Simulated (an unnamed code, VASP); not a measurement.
ZrRh3: VASP beside the unnamed code

```xyz
4
Lattice="3.9200 0.0000 0.0000 0.0000 3.9200 0.0000 0.0000 0.0000 3.9200" Properties=species:S:1:pos:R:3 pbc="T T T"
Zr    0.0000    0.0000    0.0000
Rh    0.0000    1.9600    1.9600
Rh    1.9600    0.0000    1.9600
Rh    1.9600    1.9600    0.0000
```

Alike in both runs: task electric field gradients; functional PBE; k mesh 9 × 9 × 9; occupations fermi-dirac, width 0.08 eV; no spin polarisation.

```csv
,VASP,unnamed code
version,VASP 6.6.1,unnamed code
potentials or method,"VASP PAW PBE potentials, release 64 (Zr_sv, Rh_pv), cutoff 520 eV","all-electron PAW with datasets made for the crystal, scalar-relativistic"
```

The unnamed code gave:

| Property | Result |
| --- | --- |
| pressure (GPa) | 6.2 |
| Vzz of the field gradient on the site that differs most (V/Å²) | -40.8 |

**Question.** Which values does VASP return?

**Answer.** Pressure (GPa): 6.3; Vzz of the field gradient on the site that differs most (V/Å²): -43.7.

The unnamed code ran all-electron here, so the differences hold the error of VASP's frozen core and of both bases. The unnamed code warned: «gradients_without_spin_orbit».

Time and hardware:

|  | VASP | unnamed code |
| --- | --- | --- |
| wall time | not given | 41 s |
| run on | 1 core | 1 thread |
| processor | Intel Xeon Platinum 8559C (Emerald Rapids) | Arm Neoverse V2 |
| launch command | `mpirun -np 1 vasp_std > vasp.out` | `dft run input.yaml --threads 1 --pin off --max-ram 3072MiB --backend cpu --events-out ev --progress --plain --runs-dir out` |

Each time is that of a single run on a shared host, so it is rough. A run may also have computed things that aren't shown. The unnamed code was a development build.
